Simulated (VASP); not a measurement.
# LiPt2: single point with PBEsol+D3(BJ)

Crystal: LiPt2.

```
Li Pt
1.0
     0.00000    3.80000    3.80000
     3.80000    0.00000    3.80000
     3.80000    3.80000    0.00000
Li Pt
2 4
Direct
  0.00000 0.00000 0.00000
  0.25000 0.25000 0.25000
  0.63816 0.63816 0.61184
  0.12500 0.62500 0.62500
  0.62500 0.62500 0.12500
  0.62500 0.12500 0.62500
```

```
Program                : VASP 6.6.1
Task                   : single point
Functional             : PBEsol
Dispersion             : D3(BJ)
Potentials or basis    : VASP PAW PBE potentials, release 64 (Li_sv, Pt)
Cutoff                 : 520 eV
k mesh                 : 5 × 5 × 5
Occupations            : methfessel-paxton, width 0.1 eV
Spin                   : no spin polarisation
Dipole correction      : no
Further INCAR settings : ALGO = Normal; EDIFF = 1e-06; NBANDS = 32
```

| Property | Result |
| --- | --- |
| Largest force | 0.905 eV/Å |
| Band gap on the k mesh | zero (bands 23 and 24 overlap by 1.89 eV) |
| Dispersion energy per atom | -0.424 eV |

Forces in eV/Å, atoms in the order of the input:
```
Li  -0.009 -0.009  0.009
Li  -0.008 -0.008  0.003
Pt  -0.409 -0.409 -0.696
Pt  -0.089  0.426  0.347
Pt   0.089  0.089 -0.010
Pt   0.426 -0.089  0.347
```

Levels at points of the mesh, in eV from the Fermi level:
```csv
k point,band 19,band 20,band 21,band 22,band 23,band 24,band 25,band 26,band 27,band 28
"(0.00, 0.00, 0.00)",-0.70,-0.69,1.07,1.19,1.22,1.38,1.88,1.89,1.90,4.87
```

It took 51 s on 1 thread of Intel(R) Xeon(R) 6975P-C (Granite Rapids) (shared host), peak memory 0.3 GiB.

Caveat: the PAW data sets were made with another functional, which shifts forces and pressure a little; spin-orbit coupling is left out, which moves the levels of the heavy elements.
